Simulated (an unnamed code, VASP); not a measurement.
**Al34Ga20O81 (amorphous 37Ga2O3-63Al2O3 (mol %)): VASP beside the unnamed code**

One calculation is typed for both programs; each brings its own data sets. How far apart do they land? The cell is taken from a series of runs on this material, whose earlier steps may have relaxed, scaled, displaced or heated it; both programs get it as it stands.

Calculated with the unnamed code; plane waves, with VASP 6.6.1 beside it; PBE.

## (1) The structure

The cell holds 135 atoms: 20 Ga, 34 Al and 81 O. Its edges and angles: a = 11.234 Å, b = 11.522 Å, c = 11.126 Å, α = 90.5°, β = 90.8°, γ = 91.3°. As first built, before any earlier steps moved the atoms or strained the cell (in the runner's words): 135 atoms (20 Fe, 34 Al, 81 O) placed at random at 3.55 g/cm^3, melted at 5000 K for 10 ps at fixed volume with the Morse and Coulomb pair potential with partial charges (Pedone, Malavasi, Menziani, Cormack and Segre, J. Phys. Chem. B 110, 11780 (2006)). Quenched from 5000 K to 300 K at 50 K/ps and fixed volume, held 10 ps at zero pressure, then minimised at fixed cell. Then Fe was replaced by Ga and the cell scaled by 1.006 (the potential has no terms for the new elements, so the cell is a start for a DFT relaxation).

## (2) the unnamed code: single point, PBE

The unnamed code runs on its PAW soft_1 files.

With cell and atoms fixed, the geometry can't cause a difference; cores, projectors, grids and the points listed under the comparison can.

The input, input.yaml:

```yaml
crystal:
  lattice:
    - [11.23328, -0.12465, -0.07355]
    - [-0.12465, 11.52125, -0.05251]
    - [-0.07355, -0.05251, 11.12545]
  atoms:
    - { symbol: Ga, position: [0.68021, 0.83479, 0.45354] }
    - { symbol: Ga, position: [0.24809, 0.6375, 0.34681] }
    - { symbol: Ga, position: [0.31527, 0.20717, 0.38412] }
    - { symbol: Ga, position: [0.58083, 0.62081, 0.82268] }
    - { symbol: Ga, position: [0.09809, 0.40494, 0.69892] }
    - { symbol: Ga, position: [0.85645, 0.40468, 0.84763] }
    - { symbol: Ga, position: [0.2269, 0.77227, 0.12696] }
    - { symbol: Ga, position: [0.52546, 0.90638, 0.7697] }
    - { symbol: Ga, position: [0.75709, 0.52153, 0.3295] }
    - { symbol: Ga, position: [0.45425, 0.58634, 0.08491] }
    - { symbol: Ga, position: [0.14676, 0.46605, 0.16148] }
    - { symbol: Ga, position: [0.38379, 0.78069, 0.52649] }
    - { symbol: Ga, position: [0.38516, 0.5205, 0.64455] }
    - { symbol: Ga, position: [0.86305, 0.13241, 0.00267] }
    - { symbol: Ga, position: [0.43239, 0.88264, 0.01186] }
    - { symbol: Ga, position: [0.95927, 0.64895, 0.20592] }
    - { symbol: Ga, position: [0.87665, 0.70784, 0.74051] }
    - { symbol: Ga, position: [0.717, 0.93335, 0.95465] }
    - { symbol: Ga, position: [0.31967, 0.43165, 0.88811] }
    - { symbol: Ga, position: [0.32256, 0.20976, 0.13409] }
    - { symbol: Al, position: [0.9514, 0.82486, 0.00706] }
    - { symbol: Al, position: [0.14639, 0.88535, 0.47726] }
    - { symbol: Al, position: [0.84852, 0.38458, 0.13395] }
    - { symbol: Al, position: [0.07928, 0.58583, 0.91792] }
    - { symbol: Al, position: [0.3276, 0.72007, 0.84415] }
    - { symbol: Al, position: [0.43468, 0.29764, 0.59564] }
    - { symbol: Al, position: [0.17788, 0.99908, 0.01805] }
    - { symbol: Al, position: [0.73511, 0.01898, 0.6543] }
    - { symbol: Al, position: [0.01221, 0.94968, 0.23951] }
    - { symbol: Al, position: [0.67558, 0.60225, 0.55649] }
[... 99 atom lines left out ...]
    - { symbol: O, position: [0.95875, 0.66227, 0.99431] }
    - { symbol: O, position: [0.3054, 0.88084, 0.8668] }
    - { symbol: O, position: [0.80311, 0.36631, 0.28658] }
    - { symbol: O, position: [0.20045, 0.26844, 0.49056] }
    - { symbol: O, position: [0.90301, 0.62149, 0.36845] }
    - { symbol: O, position: [0.59203, 0.2902, 0.61014] }
kpoints:
  mp_grid: { grid: [1, 1, 1] }
hamiltonian:
  xc: pbe
  pseudopotentials: { kind: paw, paw: { folder: soft_1 } }
scf:
  occupations: { method: fixed }
output:
  forces: true
  stress: true
  populations: true
  dos:
    method: { smearing: { sigma: 0.1 } }
    de: 0.1
    projected: { site_lists: { Al: [Al], Ga: [Ga], O: [O] } }
  eigenvalues: true
  write_density: true
  write_potential: true
  volumetric_format: npy
  elf: true
```

Run with:

```sh
dft run input.yaml --threads 4 --pin off --max-ram 8192MiB --backend cpu --events-out ev --progress --plain --runs-dir out
```

Numbers of over 12 decimals in the logs are rounded to 6 here.

The program printed:

```text
Engine: dft, aarch64-unknown-linux-gnu
Pseudopotentials: kind: paw
Pseudopotential: Ga, paw, valence charge 13, recommended cutoff 420 eV (normal), soft_1/Ga.paw
Pseudopotential: Al, paw, valence charge 3, recommended cutoff 420 eV (normal), soft_1/Al.paw
Pseudopotential: O, paw, valence charge 6, recommended cutoff 420 eV (normal), soft_1/O.paw
Functional definition: PBE
  parameter kappa = 0.804
  parameter beta = 0.066725
  exchange = pbe_x(kappa = kappa, mu = beta*pi^2/3)
  correlation = pbe_c(beta = beta)
Crystal: 135 atoms, lattice volume = 1439.604 Å³
Basis set: ecut = 420 eV, 28135 PW (Γ), exchange–correlation on 160×160×150 points (8 copies of the dense FFT grid, shifted against one another)
Bands: 559, of which v1, the nominal top of the filled ones, is band 424 counted from 1 (423 counted from 0)
Symmetry: 1 space group operations
Space group: P1 (ITA 1), of the structure as read, at distance tolerance 1.1e-4 Å
k-points: 1
Non-local potential: Ga, projectors of the file, l = 0: 2, l = 1: 2, l = 2: 3, l = 3: 1
Non-local potential: Al, projectors of the file, l = 0: 2, l = 1: 2, l = 2: 1
Non-local potential: O, projectors of the file, l = 0: 2, l = 1: 2, l = 2: 1
PAW form: soft (Blöchl's): semilocal exchange-correlation on the pseudo side does not see the compensation charge
PAW one-centre angular grid: Ga, 590 points (default); XC on 64 Gauss nodes
PAW one-centre angular grid: Al, 110 points (default); XC on 64 Gauss nodes
PAW one-centre angular grid: O, 110 points (default); XC on 64 Gauss nodes
Initial density: superposition of atomic densities (chi_scale 0.1, normalization cell, long waves 23 % of neutral atoms (reshape's long-wave potential 1.23 eV rms, cloud 1.88 Å wide))
Initial wavefunctions: pseudopotential atomic-orbital guess
Functional: x = pbe(κ = 0.804, μ = 0.219515), c = pbe(β = 0.066725)
SCF iter   1: F=—  HF=-140079.451534 eV  |F-HF|=—  |Δ(HF+E_count)|=         —  Δρ=1.25e-1  dr2=1.77e2  ethr=3.10e-3  ⟨swp⟩=4.0  Hψ=1750  notcnv=0  defer=131
preconditioner: auto → Resta (q_TF=auto, 2.498 Å⁻¹)  ε∞=3.5  [insulator: Δε(μ)=1.896 eV  Ē_g=18.138 eV  n_scr=380 (ndim 8)  ℏωp=28.5 eV  f_vac=0.002  ε∞_Penn≈3.5]
SCF iter   2: F=—  HF=-140030.909092 eV  |F-HF|=—  |Δ(HF+E_count)|=    4.85e1  Δρ=4.98e-2  dr2=2.49e1  ethr=3.10e-3  ⟨swp⟩=2.0  Hψ=1071  notcnv=0  defer=131
SCF iter   3: F=—  HF=-140023.034581 eV  |F-HF|=—  |Δ(HF+E_count)|=    7.87e0  Δρ=1.89e-2  dr2=4.97e0  ethr=2.93e-3  ⟨swp⟩=4.0  Hψ=779  notcnv=0  defer=132
SCF iter   4: F=—  HF=-140022.108378 eV  |F-HF|=—  |Δ(HF+E_count)|=   9.26e-1  Δρ=5.00e-3  dr2=2.39e-1  ethr=5.86e-4  ⟨swp⟩=2.0  Hψ=992  notcnv=0  defer=133
SCF iter   5: F=—  HF=-140022.295050 eV  |F-HF|=—  |Δ(HF+E_count)|=   1.87e-1  Δρ=4.26e-3  dr2=1.96e-1  ethr=2.82e-5  ⟨swp⟩=3.0  Hψ=858  notcnv=0  defer=133
SCF iter   6: F=—  HF=-140022.265998 eV  |F-HF|=—  |Δ(HF+E_count)|=   2.91e-2  Δρ=5.74e-4  dr2=4.87e-3  ethr=2.31e-5  ⟨swp⟩=2.0  Hψ=848  notcnv=0  defer=133
SCF iter   7: F=—  HF=-140022.269858 eV  |F-HF|=—  |Δ(HF+E_count)|=   3.86e-3  Δρ=4.36e-4  dr2=2.31e-3  ethr=5.74e-7  ⟨swp⟩=2.0  Hψ=856  notcnv=0  defer=133
SCF iter   8: F=—  HF=-140022.270374 eV  |F-HF|=—  |Δ(HF+E_count)|=   5.16e-4  Δρ=1.28e-4  dr2=2.55e-4  ethr=2.72e-7  ⟨swp⟩=2.0  Hψ=836  notcnv=0  defer=133
SCF iter   9: F=—  HF=-140022.270567 eV  |F-HF|=—  |Δ(HF+E_count)|=   1.93e-4  Δρ=7.69e-5  dr2=7.21e-5  ethr=3.00e-8  ⟨swp⟩=2.0  Hψ=853  notcnv=0  defer=129
SCF iter  10: F=—  HF=-140022.268935 eV  |F-HF|=—  |Δ(HF+E_count)|=   1.63e-3  Δρ=3.29e-5  dr2=1.31e-5  ethr=8.50e-9  ⟨swp⟩=2.0  Hψ=983  notcnv=0  defer=129
SCF iter  11: F=—  HF=-140022.268939 eV  |F-HF|=—  |Δ(HF+E_count)|=   4.41e-6  Δρ=1.08e-5  dr2=1.65e-6  ethr=1.54e-9  ⟨swp⟩=2.0  Hψ=826  notcnv=0  defer=129
SCF iter  12: F=—  HF=-140022.268941 eV  |F-HF|=—  |Δ(HF+E_count)|=   1.70e-6  Δρ=6.59e-6  dr2=5.31e-7  ethr=1.95e-10  ⟨swp⟩=2.0  Hψ=854  notcnv=0  defer=129
SCF iter  13: F=-140022.268941 eV  HF=-140022.268941 eV  |F-HF|=1.97e-8  |Δ(HF+E_count)|=   1.11e-7  Δρ=1.78e-6  dr2=4.21e-8  ethr=1.18e-11  ⟨swp⟩=17.0  Hψ=4842  notcnv=0
SCF 1 converged in 13 iterations: F = -140022.268941 eV  dr2 = 4.21e-8
  greatest PAW one-centre occupation: 0.998 electrons in one spin orbital (limit 2), on the Ga atom at site 5 (counted from 0), in its partial waves of l = 2
SCF converged after 13 iterations
Free energy (F): -140022.268941 eV
Harris-Foulkes:  -140022.268941 eV  (|F-HF|=1.97e-8)
Internal energy: -140022.268941 eV  (E = F + TS)
E sigma→0 (E₀):  -140022.268941 eV
Fermi energy:    6.722557 eV
--- Per-component energies (eV) ---
  E_band       = -1405.051657
  E_kinetic    = 16881.865675
  E_local      = -67822.275435  (includes V_loc(G=0)·N_el)
  E_nonlocal   = 2824.830972
  E_hartree    = 34197.486930
  E_xc         = -8371.768295
  E_vxc        = -9552.723437  (∫ρ·V_xc dr)
  E_paw        = -69188.783815  (= ΣΔE_a)
[...]
atom 135  O     -0.00188910     0.00198928    -0.00349691
  max |Σ_I F_I| component: 8.75e-5 eV/Å
--- Stress (GPa, compression-positive) ---
        0.027073      -0.012303       0.009326
       -0.012301       0.038313       0.003828
        0.009337       0.003828       0.000180
  P = ⅓ Tr σ = 0.0219 GPa (0.219 kbar)
--- Band table (eV) ---
  k-point 0: bands = [... 420 lower, 6.3378, 6.3684, 6.6594, 6.7226, 9.0948, 10.6549, 10.9044, 10.9435, ... 131 higher]
--- Löwdin populations: 135 sites ---
  site symbol       q [e]
     0     Ga     11.9093
     1     Ga     11.9404
     2     Ga     11.9375
     3     Ga     11.9296
     4     Ga     11.9160
     5     Ga     11.9115
     6     Ga     11.9471
     7     Ga     11.9348
     8     Ga     11.9334
     9     Ga     11.9276
    10     Ga     11.9304
    11     Ga     11.9458
    12     Ga     11.9254
    13     Ga     11.9039
    14     Ga     11.9289
    15     Ga     11.9464
    16     Ga     11.9108
    17     Ga     11.9123
    18     Ga     11.9344
    19     Ga     11.9177
    20     Al      1.7380
    21     Al      1.7381
    22     Al      1.6922
    23     Al      1.6760
[...]
127      O      6.7602
   128      O      6.8060
   129      O      6.7786
   130      O      6.7875
   131      O      6.7662
   132      O      6.7759
   133      O      6.7349
   134      O      6.8411
  spilling = 0.005265 (of n_electrons = 848.000000)
```

Run time: 60 s. Hardware: 4 threads of Arm Neoverse V1, shared host; peak memory 2.3 GiB.

The column dr2 measures how far the density is from self-consistency, as an energy; F and HF (Harris–Foulkes) agree once it is small.

## (3) VASP: single point, PBE

The same cell, functional and mesh now go to VASP, with its own data sets.

Lines of VASP's logs that name or quote its potential files are left out.

The input, INCAR:

```
SYSTEM = Al34Ga20O81
PREC = Accurate
ENCUT = 600
EDIFF = 1E-06
NELM = 120
ISMEAR = 0
SIGMA = 0.01
LREAL = Auto
ALGO = Normal
GGA = PE
NBANDS = 518
LORBIT = 11
LWAVE = .FALSE.
LCHARG = .FALSE.
ISIF = 2
LASPH = .TRUE.
GGA_COMPAT = .FALSE.
EFERMI = MIDGAP
```

The input, POSCAR:

```
Al34Ga20O81
1.0
   11.2332800000     -0.1246500000     -0.0735500000
   -0.1246500000     11.5212500000     -0.0525100000
   -0.0735500000     -0.0525100000     11.1254500000
Ga Al O
20 34 81
Direct
    0.6802100000      0.8347900000      0.4535400000
    0.2480900000      0.6375000000      0.3468100000
    0.3152700000      0.2071700000      0.3841200000
    0.5808300000      0.6208100000      0.8226800000
    0.0980900000      0.4049400000      0.6989200000
    0.8564500000      0.4046800000      0.8476300000
    0.2269000000      0.7722700000      0.1269600000
    0.5254600000      0.9063800000      0.7697000000
    0.7570900000      0.5215300000      0.3295000000
    0.4542500000      0.5863400000      0.0849100000
    0.1467600000      0.4660500000      0.1614800000
    0.3837900000      0.7806900000      0.5264900000
    0.3851600000      0.5205000000      0.6445500000
    0.8630500000      0.1324100000      0.0026700000
    0.4323900000      0.8826400000      0.0118600000
    0.9592700000      0.6489500000      0.2059200000
    0.8766500000      0.7078400000      0.7405100000
    0.7170000000      0.9333500000      0.9546500000
    0.3196700000      0.4316500000      0.8881100000
    0.3225600000      0.2097600000      0.1340900000
    0.9514000000      0.8248600000      0.0070600000
    0.1463900000      0.8853500000      0.4772600000
    0.8485200000      0.3845800000      0.1339500000
    0.0792800000      0.5858300000      0.9179200000
    0.3276000000      0.7200700000      0.8441500000
    0.4346800000      0.2976400000      0.5956400000
    0.1778800000      0.9990800000      0.0180500000
    0.7351100000      0.0189800000      0.6543000000
    0.0122100000      0.9496800000      0.2395100000
    0.6755800000      0.6022500000      0.5564900000
[... 99 atom lines left out ...]
    0.9587500000      0.6622700000      0.9943100000
    0.3054000000      0.8808400000      0.8668000000
    0.8031100000      0.3663100000      0.2865800000
    0.2004500000      0.2684400000      0.4905600000
    0.9030100000      0.6214900000      0.3684500000
    0.5920300000      0.2902000000      0.6101400000
```

The input, KPOINTS:

```
Automatic mesh
0
Gamma
1 1 1
0 0 0
```

Potentials, in the order of the species: Ga_d, Al and O (PBE family, release 64).

Run with:

```sh
export OMP_NUM_THREADS=3
mpirun -np 1 vasp_gam
```

The program printed:

```text
[banner, memory and clock lines left out]
running    1 mpi-ranks, on    1 nodes
[...]
Offloading initialized ...    1 GPUs detected
[...]
LDA part: xc-table for (Slater+PW92), standard interpolation
 POSCAR, INCAR and KPOINTS ok, starting setup
[...]
entering main loop
       N       E                     dE             d eps       ncg     rms          rms(c)
DAV:   1     0.234889607588E+05    0.23489E+05   -0.34673E+05  1036   0.284E+03
DAV:   2     0.531255596237E+04   -0.18176E+05   -0.17156E+05  1044   0.879E+02
DAV:   3    -0.299742854972E+03   -0.56123E+04   -0.51968E+04  1444   0.361E+02
DAV:   4    -0.101363865464E+04   -0.71390E+03   -0.70274E+03  1472   0.136E+02
[...]
DAV:  17    -0.913798280267E+03   -0.10556E-04   -0.13285E-04  1240   0.333E-02    0.747E-03
DAV:  18    -0.913798280266E+03    0.12333E-08   -0.16799E-05  1192   0.247E-02    0.447E-03
DAV:  19    -0.913798280504E+03   -0.23770E-06   -0.94968E-06  1264   0.151E-02
   1 F= -.91379828E+03 E0= -.91379828E+03  d E =0.000000E+00
```

OUTCAR, selected parts (step 3):

```text
  Total       -0.2666411     -0.1150393     -0.2945819      0.2212427      0.0451399      0.0144572
  in kB       -0.2967526     -0.1280305     -0.3278487      0.2462274      0.0502375      0.0160899
  external PRESSURE =      -0.2508773 kB  Pullay stress =       0.0000000 kB

 POSITION                                       TOTAL-FORCE (eV/Angst)
 -----------------------------------------------------------------------------------
      7.50357      9.50922      4.95197         0.034329      0.009481      0.007544
      2.68189      7.29566      3.80670         0.000425     -0.025943     -0.004283
      3.48744      2.32739      4.23944        -0.008028      0.003113      0.005073
[...]
9.22856      5.20047     11.03185        -0.007943      0.018322      0.035485
      8.40531      8.89541      0.05666         0.018477     -0.039532      0.010241
      5.87676      9.78068      5.83274         0.009904      0.020034      0.018868
      4.26305      6.48936      9.13341        -0.001921      0.041885      0.019104
     10.28441      0.38660      3.61719         0.008391     -0.000319     -0.001961
      6.67522      6.36418     10.85519         0.037167     -0.017397      0.027976
      7.74913      9.93518      3.14072        -0.005236     -0.003334     -0.036325
      6.14407      6.63506      7.24670         0.015707     -0.004053     -0.036614
      8.68665     10.69379      5.76058         0.018208      0.022282      0.010620
     -0.08577      7.61461      7.06556         0.039493     -0.007873     -0.022424
[...]
-----------------------------------------------------------------------------------
    total drift:                                0.027147     -0.005076     -0.006036

  FREE ENERGIE OF THE ION-ELECTRON SYSTEM (eV)
  ---------------------------------------------------
  free  energy   TOTEN  =      -913.7982805038 eV

  energy  without entropy=     -913.7982805038  energy(sigma->0) =     -913.79828050

[... 3 further parts left out ...]
[key lines of the parts left out:]
E-fermi :   5.5596
```

The run ends at a pressure of -0.03 GPa, with forces up to 0.074 eV/Å.

## (4) Comparison

Known differences besides the potentials themselves: fixed occupations in the unnamed code, narrow Gaussian smearing in VASP; the cutoff is 420 eV in the unnamed code and 600 eV in VASP (PREC = Accurate, projectors in real space). Total energies have different zeros and are not compared.

The two programs side by side:

| quantity | unnamed code | VASP | difference |
| --- | --- | --- | --- |
| pressure (GPa) | 0.02 | -0.03 | +0.05 |
| gap on the k mesh (eV) | 2.372 | 2.352 | +0.020 |

The largest component of a force difference here is 61 meV/Å. A gap on the mesh is an upper bound, since the band edges may lie between its points.

## (5) Outcome

- r.m.s. force difference (single point, PBE): 19 meV/Å

**Reading.** The r.m.s. force difference is 19 meV/Å (single point, PBE), beyond the 12 meV/Å picked in this series as the mark of a large difference. What causes the difference of the single point, PBE pair stays open here. Such differences can come from data sets, numerical settings and the points named under the comparisons, not from the functional's error against experiment.

[Lines on the potential files, build, host, timing and source positions are cut from VASP's logs without a mark.]

[Logs are printed without paths, hosts, clocks, repeated set-up lines and the standing remarks that a program may print on its own settings, such as how far it seeks lower states.]

[Hosts, paths, dates, database ids (printed as entryN), source tags and the programs' standing remarks are cut or masked in the printed files.]

[VASP runs that did not converge can be left out without a line of their own.]
